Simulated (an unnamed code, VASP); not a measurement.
## Cross-check of CePd3 between VASP and the unnamed code

One calculation is typed for both programs; each brings its own data sets and cutoff. How far apart do they land? The cell is taken from a series of VASP runs on this material, whose earlier steps may have relaxed, scaled or displaced it; both programs get it as it stands.

Program: the unnamed code. Level of theory: plane waves, with VASP 6.6.1 beside it; relaxation of cell and atoms at PBEsol, DFT+U. Results are calculated unless marked as measured.

In doubt: a part-filled 4f shell, where there is one, can sit in one of many states, so energies may not be the lowest and differences between runs may mislead; derivatives with an open 4f shell can jump between states, which bears on forces and vibrations.

## (1) The structure

Symmetry: Pm-3m, No. 221, cubic system. The conventional cell has a = 4.106 Å, b = 4.106 Å, c = 4.106 Å, α = 90.00°, β = 90.00°, γ = 90.00°. Ce has 12 Pd at 2.90 Å nearest. Nearest to Pd lie 4 Ce at 2.90 Å and 8 Pd at 2.90 Å. Farther neighbours are not listed.

As a file:

```xyz
4
Lattice="4.1065 0.0000 0.0000 0.0000 4.1065 0.0000 0.0000 0.0000 4.1065" Properties=species:S:1:pos:R:3 pbc="T T T"
Ce    0.0000    0.0000    0.0000
Pd    2.0532    2.0532    0.0000
Pd    0.0000    2.0532    2.0532
Pd    2.0532    0.0000    2.0532
```

## (2) VASP: relaxation of cell and atoms, PBEsol, DFT+U

The relaxed volume is the usual yardstick between codes: its relative difference is about their pressure difference at one cell divided by the bulk modulus.

Lines of VASP's logs that name or quote its potential files are left out.

Contents of INCAR:

```
SYSTEM = CePd3
PREC = Accurate
ENCUT = 450
EDIFF = 1E-06
NELM = 150
ISMEAR = 1
SIGMA = 0.15
LREAL = .FALSE.
ALGO = Normal
GGA = PS
NBANDS = 29
ISPIN = 2
MAGMOM = 1 0 0 0
LDAU = .TRUE.
LDAUTYPE = 2
LDAUL = 3 -1
LDAUU = 6 0
LDAUJ = 0 0
LDAUPRINT = 1
LASPH = .TRUE.
LMAXMIX = 6
AMIX = 0.2
BMIX = 1E-04
AMIX_MAG = 0.8
BMIX_MAG = 1E-04
LORBIT = 11
LWAVE = .FALSE.
LCHARG = .FALSE.
KPAR = 4
IBRION = 2
NSW = 50
ISIF = 3
EDIFFG = -0.004
```

Contents of POSCAR:

```
CePd3
1.0
    4.1064919990      0.0000000000      0.0000000000
    0.0000000000      4.1064919990      0.0000000000
    0.0000000000      0.0000000000      4.1064919990
Ce Pd
1 3
Direct
    0.0000000000      0.0000000000      0.0000000000
    0.5000000000      0.5000000000      0.0000000000
    0.0000000000      0.5000000000      0.5000000000
    0.5000000000      0.0000000000      0.5000000000
```

Contents of KPOINTS:

```
Automatic mesh
0
Gamma
8 8 8
0 0 0
```

The projector-augmented-wave data sets are Ce and Pd (PBE family, release 64).

On the command line:

```
$ mpirun -np 4 vasp_std
```

Numbers of over 12 decimals in the logs are rounded to 6 here.

The program printed:

```text
[banner, memory and clock lines left out]
running    4 mpi-ranks, on    1 nodes
 distrk:  each k-point on    1 cores,    4 groups
 distr:  one band on    1 cores,    1 groups

 POSCAR found type information on POSCAR CePd
 POSCAR found :  2 types and       4 ions
|                                                                             |
|               ----> ADVICE to this user running VASP <----                  |
|                                                                             |
|     You enforced a specific xc type in the INCAR file but a different       |
|     [... a line on the potential file left out ...]
|     I HOPE YOU KNOW WHAT YOU ARE DOING!                                     |
|                                                                             |

 LDA part: xc-table for (Slater+PW92), standard interpolation
 POSCAR, INCAR and KPOINTS ok, starting setup
 FFT: planning ... GRIDC
 FFT: planning ... GRID_SOFT
 FFT: planning ... GRID
 WAVECAR not read
 entering main loop
       N       E                     dE             d eps       ncg     rms          rms(c)
DAV:   1     0.340321799874E+03    0.34032E+03   -0.17075E+04  4076   0.154E+03
DAV:   2     0.173242430114E+02   -0.32300E+03   -0.28685E+03  4733   0.321E+02
DAV:   3    -0.267239805591E+02   -0.44048E+02   -0.41887E+02  5329   0.113E+02
DAV:   4    -0.280700351664E+02   -0.13461E+01   -0.13291E+01  6401   0.237E+01
DAV:   5    -0.281520454096E+02   -0.82010E-01   -0.81652E-01  6414   0.441E+00    0.190E+01
DAV:   6    -0.260248751928E+02    0.21272E+01   -0.31407E+00  5643   0.126E+01    0.109E+01
DAV:   7    -0.254391184904E+02    0.58576E+00   -0.56602E+00  6256   0.162E+01    0.422E+00
DAV:   8    -0.253465493153E+02    0.92569E-01   -0.95100E-01  6616   0.679E+00    0.310E+00
DAV:   9    -0.253503269548E+02   -0.37776E-02   -0.26972E-02  5806   0.901E-01    0.290E+00
DAV:  10    -0.253381017988E+02    0.12225E-01   -0.41490E-02  5910   0.142E+00    0.224E+00
DAV:  11    -0.253388355603E+02   -0.73376E-03   -0.67898E-02  6443   0.151E+00    0.404E-01
DAV:  12    -0.253378034457E+02    0.10321E-02   -0.60693E-03  6792   0.541E-01    0.173E-01
DAV:  13    -0.253379817917E+02   -0.17835E-03   -0.18185E-03  6634   0.359E-01    0.104E-01
DAV:  14    -0.253381878307E+02   -0.20604E-03   -0.32338E-04  6943   0.127E-01    0.587E-02
DAV:  15    -0.253382225816E+02   -0.34751E-04   -0.11866E-04  6718   0.749E-02    0.339E-02
DAV:  16    -0.253382555298E+02   -0.32948E-04   -0.31880E-05  6551   0.353E-02    0.141E-02
DAV:  17    -0.253382577548E+02   -0.22250E-05   -0.12745E-05  6477   0.305E-02    0.630E-03
DAV:  18    -0.253382597164E+02   -0.19616E-05   -0.23128E-06  4487   0.139E-02    0.482E-03
DAV:  19    -0.253382596584E+02    0.58006E-07   -0.63282E-07  3653   0.909E-03
   1 F= -.25338260E+02 E0= -.25338468E+02  d E =-.253383E+02  mag=    -0.2093
 curvature:   0.00 expect dE= 0.000E+00 dE for cont linesearch  0.000E+00
 trial: gam= 0.00000 g(F)=  0.000E+00 g(S)=  0.163E-06 ort = 0.000E+00 (trialstep = 0.100E+01)
 search vector abs. value=  0.163E-06
 reached required accuracy - stopping structural energy minimisation
```

From OUTCAR (step 2):

```text
ion  position               nearest neighbor table
   1  0.000  0.000  0.000-   2 2.90   3 2.90   4 2.90   3 2.90   4 2.90   2 2.90   3 2.90   3 2.90
                             2 2.90   4 2.90   4 2.90   2 2.90
   2  0.500  0.500  0.000-   1 2.90   3 2.90   4 2.90   3 2.90   4 2.90   1 2.90   4 2.90   4 2.90
                             1 2.90   3 2.90   3 2.90   1 2.90
   3  0.000  0.500  0.500-   1 2.90   2 2.90   4 2.90   1 2.90   2 2.90   1 2.90   4 2.90   1 2.90
                             2 2.90   4 2.90   2 2.90   4 2.90
   4  0.500  0.000  0.500-   1 2.90   2 2.90   3 2.90   1 2.90   2 2.90   2 2.90   3 2.90   2 2.90
                             1 2.90   3 2.90   1 2.90   3 2.90

  LATTYP: Found a simple cubic cell.
 ALAT       =     4.1064919990

 Subroutine GETGRP returns: Found 48 space group operations
 (whereof 48 operations were pure point group operations)

The static configuration has the point symmetry O_h .

 Found     35 irreducible k-points:

   k-points           NKPTS =     35   k-points in BZ     NKDIM =     35   number of bands    NBANDS=     29

   dimension x,y,z NGX =    28 NGY =   28 NGZ =   28
   dimension x,y,z NGXF=    56 NGYF=   56 NGZF=   56

   ENCUT  =  450.0 eV  33.07 Ry    5.75 a.u.   7.10  7.10  7.10*2*pi/ulx,y,z

   NELECT =      42.0000    total number of electrons

 k-points in reciprocal lattice and weights: Automatic mesh
   0.00000000  0.00000000  0.00000000       0.002
   0.12500000  0.00000000  0.00000000       0.012
   0.25000000  0.00000000  0.00000000       0.012
   0.37500000  0.00000000  0.00000000       0.012
   0.50000000  0.00000000  0.00000000       0.006
   0.12500000  0.12500000  0.00000000       0.023
   0.25000000  0.12500000  0.00000000       0.047
   0.37500000  0.12500000  0.00000000       0.047
   0.50000000  0.12500000  0.00000000       0.023
[...]
0.50000000  0.50000000  0.37500000       0.012
   0.50000000  0.50000000  0.50000000       0.002

atom =   1  type =  1  l = 3

 onsite density matrix

spin component  1

  0.0309 -0.0000  0.0002 -0.0000  0.0000  0.0000 -0.0000
 -0.0000  0.0253 -0.0000  0.0000  0.0000 -0.0000  0.0000
  0.0002 -0.0000  0.0308 -0.0000 -0.0000  0.0000 -0.0000
 -0.0000  0.0000 -0.0000  0.0310 -0.0000  0.0000 -0.0000
  0.0000  0.0000 -0.0000 -0.0000  0.0308 -0.0000 -0.0002
  0.0000 -0.0000  0.0000  0.0000 -0.0000  0.0307  0.0000
 -0.0000  0.0000 -0.0000 -0.0000 -0.0002  0.0000  0.0309

spin component  2

  0.0624 -0.0000 -0.0369 -0.0000  0.0000 -0.0000 -0.0000
 -0.0000  0.0265 -0.0000  0.0000  0.0000 -0.0000  0.0000
 -0.0369 -0.0000  0.0814 -0.0000  0.0000  0.0000 -0.0000
 -0.0000  0.0000 -0.0000  0.0338  0.0000  0.0000 -0.0000
  0.0000  0.0000  0.0000  0.0000  0.0814  0.0000  0.0369
 -0.0000 -0.0000  0.0000  0.0000  0.0000  0.1100  0.0000
 -0.0000  0.0000 -0.0000 -0.0000  0.0369  0.0000  0.0624

 occupancies and eigenvectors

  o =  0.0253  v =  0.0000  1.0000  0.0000 -0.0000 -0.0000 -0.0000 -0.0000  0.0000  0.0000  0.0000  0.0000  0.0000  0.0000  0.0000      0.0000  0.0000  0.0000  0.0000  0.0000  0.0000  0.0000  0.0000  0.0000  0.0000  0.0000  0.0000  0.0000  0.0000
  o =  0.0265  v =  0.0000  0.0000  0.0000  0.0000  0.0000  0.0000  0.0000 -0.0000  1.0000 -0.0000  0.0000  0.0000  0.0000 -0.0000      0.0000  0.0000  0.0000  0.0000  0.0000  0.0000  0.0000  0.0000  0.0000  0.0000  0.0000  0.0000  0.0000  0.0000
  o =  0.0307  v = -0.6118 -0.0000  0.7898  0.0000  0.0336 -0.0085  0.0260  0.0000  0.0000  0.0000  0.0000  0.0000  0.0000  0.0000      0.0000  0.0000  0.0000  0.0000  0.0000  0.0000  0.0000  0.0000  0.0000  0.0000  0.0000  0.0000  0.0000  0.0000
[...]
o =  0.0310  v =  0.7901 -0.0000  0.6120 -0.0022  0.0220  0.0000 -0.0284  0.0000  0.0000  0.0000  0.0000  0.0000  0.0000  0.0000      0.0000  0.0000  0.0000  0.0000  0.0000  0.0000  0.0000  0.0000  0.0000  0.0000  0.0000  0.0000  0.0000  0.0000
  o =  0.0338  v =  0.0000  0.0000  0.0000  0.0000  0.0000  0.0000  0.0000  0.0013 -0.0000  0.0010  0.9998 -0.0120  0.0000  0.0155      0.0000  0.0000  0.0000  0.0000  0.0000  0.0000  0.0000  0.0000  0.0000  0.0000  0.0000  0.0000  0.0000  0.0000
  o =  0.0338  v =  0.0000  0.0000  0.0000  0.0000  0.0000  0.0000  0.0000  0.0526  0.0000  0.0407 -0.0197 -0.6109 -0.0000  0.7887      0.0000  0.0000  0.0000  0.0000  0.0000  0.0000  0.0000  0.0000  0.0000  0.0000  0.0000  0.0000  0.0000  0.0000
  o =  0.0338  v =  0.0000  0.0000  0.0000  0.0000  0.0000  0.0000  0.0000 -0.7888  0.0000 -0.6110  0.0004 -0.0407  0.0000  0.0526      0.0000  0.0000  0.0000  0.0000  0.0000  0.0000  0.0000  0.0000  0.0000  0.0000  0.0000  0.0000  0.0000  0.0000
  o =  0.1100  v =  0.0000  0.0000  0.0000  0.0000  0.0000  0.0000  0.0000  0.0000 -0.0000 -0.0000 -0.0000 -0.3223  0.9131 -0.2497      0.0000  0.0000  0.0000  0.0000  0.0000  0.0000  0.0000  0.0000  0.0000  0.0000  0.0000  0.0000  0.0000  0.0000
  o =  0.1100  v =  0.0000  0.0000  0.0000  0.0000  0.0000  0.0000  0.0000  0.6124  0.0000 -0.7906 -0.0000  0.0000 -0.0000  0.0000      0.0000  0.0000  0.0000  0.0000  0.0000  0.0000  0.0000  0.0000  0.0000  0.0000  0.0000  0.0000  0.0000  0.0000
  o =  0.1100  v =  0.0000  0.0000  0.0000  0.0000  0.0000  0.0000  0.0000 -0.0000 -0.0000  0.0000 -0.0000  0.7219  0.4077  0.5592      0.0000  0.0000  0.0000  0.0000  0.0000  0.0000  0.0000  0.0000  0.0000  0.0000  0.0000  0.0000  0.0000  0.0000

 average (electrostatic) potential at core
       1 -75.9166       2 -70.4934       3 -70.4934       4 -70.4934

 E-fermi :  10.5326

 spin component 1
 k-point     1 :       0.0000    0.0000    0.0000
  band No.  band energies     occupation
    ...
     16       8.4199      1.00000
     17       8.8817      1.00000
     18       9.3781      1.00000
     19       9.3781      1.00000
     20       9.3781      1.00000
     21      11.0633     -0.00000
     22      11.0633     -0.00000
     23      11.0633     -0.00000
     24      11.1596     -0.00000
     25      11.1596     -0.00000
    ...

 k-point     2 :       0.1250    0.0000    0.0000
  band No.  band energies     occupation
    ...
     16       8.4176      1.00000
     17       8.7780      1.00000
     18       9.0871      1.00000
     19       9.0871      1.00000
     20       9.3784      1.00000
     21      10.9501     -0.00030
     22      11.1133     -0.00000
     23      11.1133     -0.00000
     24      11.1776     -0.00000
     25      11.1800     -0.00000
    ...

 k-point     3 :       0.2500    0.0000    0.0000
  band No.  band energies     occupation
    ...
     17       8.4237      1.00000
     18       8.4237      1.00000
     19       8.5607      1.00000
     20       9.3791      1.00000
     21      10.2566      1.01294
     22      11.1598     -0.00000
     23      11.1598     -0.00000
     24      11.2340     -0.00000
     25      11.2496     -0.00000
     26      11.2496     -0.00000
    ...

 k-point     4 :       0.3750    0.0000    0.0000
  band No.  band energies     occupation
    ...
     17       7.9321      1.00000
     18       7.9326      1.00000
     19       8.5193      1.00000
     20       9.0753      1.00000
     21       9.3799      1.00000
     22      11.2200     -0.00000
     23      11.2200     -0.00000
     24      11.3023     -0.00000
     25      11.3023     -0.00000
     26      11.3244     -0.00000
    ...

 k-point     5 :       0.5000    0.0000    0.0000
  band No.  band energies     occupation
    ...
     17       7.7354      1.00000
     18       8.1336      1.00000
     19       8.2376      1.00000
     20       8.5206      1.00000
     21       9.3802      1.00000
     22      11.3192     -0.00000
     23      11.3192     -0.00000
     24      11.3562     -0.00000
     25      11.3562     -0.00000
     26      11.3851     -0.00000
    ...

 k-point     6 :       0.1250    0.1250    0.0000
  band No.  band energies     occupation
    ...
     16       8.3732      1.00000
     17       8.6089      1.00000
     18       8.8837      1.00000
     19       8.9304      1.00000
     20       9.2558      1.00000
     21      10.8966     -0.00160
     22      11.1282     -0.00000
     23      11.1667     -0.00000
     24      11.1772     -0.00000
     25      11.1910     -0.00000
    ...

  Total       -0.0021210     -0.0021210     -0.0021210     -0.0000000      0.0000000     -0.0000000
  in kB       -0.0490736     -0.0490736     -0.0490736     -0.0000000      0.0000000     -0.0000000
  external PRESSURE =      -0.0490736 kB  Pullay stress =       0.0000000 kB

  energy-cutoff  :      450.00
  volume of cell :       69.25
      direct lattice vectors                 reciprocal lattice vectors
     4.106491999  0.000000000  0.000000000     0.243516851  0.000000000  0.000000000
     0.000000000  4.106491999  0.000000000     0.000000000  0.243516851  0.000000000
     0.000000000  0.000000000  4.106491999     0.000000000  0.000000000  0.243516851

 POSITION                                       TOTAL-FORCE (eV/Angst)
 -----------------------------------------------------------------------------------
      0.00000      0.00000      0.00000         0.000000      0.000000      0.000000
      2.05325      2.05325      0.00000         0.000000      0.000000      0.000000
      0.00000      2.05325      2.05325         0.000000      0.000000      0.000000
      2.05325      0.00000      2.05325         0.000000      0.000000      0.000000
 -----------------------------------------------------------------------------------
    total drift:                                0.000000      0.000000      0.000000

  FREE ENERGIE OF THE ION-ELECTRON SYSTEM (eV)
  ---------------------------------------------------
  free  energy   TOTEN  =       -25.3382596584 eV

  energy  without entropy=      -25.3388859489  energy(sigma->0) =      -25.33846842

 reached required accuracy - stopping structural energy minimisation

 total charge
# of ion       s       p       d       f       tot
--------------------------------------------------
    1        2.079   5.683   1.202   0.662   9.627
    2        0.511   0.442   8.531   0.000   9.484
    3        0.511   0.442   8.531   0.000   9.484
    4        0.511   0.442   8.531   0.000   9.484
--------------------------------------------------
tot          3.612   7.009  26.795   0.662  38.078

 magnetization (x)
# of ion       s       p       d       f       tot
--------------------------------------------------
    1       -0.001   0.001  -0.007  -0.247  -0.254
    2        0.000  -0.001   0.019   0.000   0.018
    3        0.000  -0.001   0.019   0.000   0.018
    4        0.000  -0.001   0.019   0.000   0.018
--------------------------------------------------
tot         -0.000  -0.002   0.049  -0.247  -0.200

[... 6 further parts left out ...]
```

The cell holds one magnetic atom, so no antiferromagnetic order fits into it. DFT+U on an f shell has many metastable occupations, and no search among them was made.

[end of part 1 of 2]

[Lines on the potential files, build, host, timing and source positions are cut from VASP's logs without a mark.]

[Logs are printed without paths, hosts, clocks, repeated set-up lines and the standing remarks that a program may print on its own settings, such as how far it seeks lower states.]

[Hosts, paths, dates, database ids (printed as entryN), source tags and the programs' standing remarks are cut or masked in the printed files.]
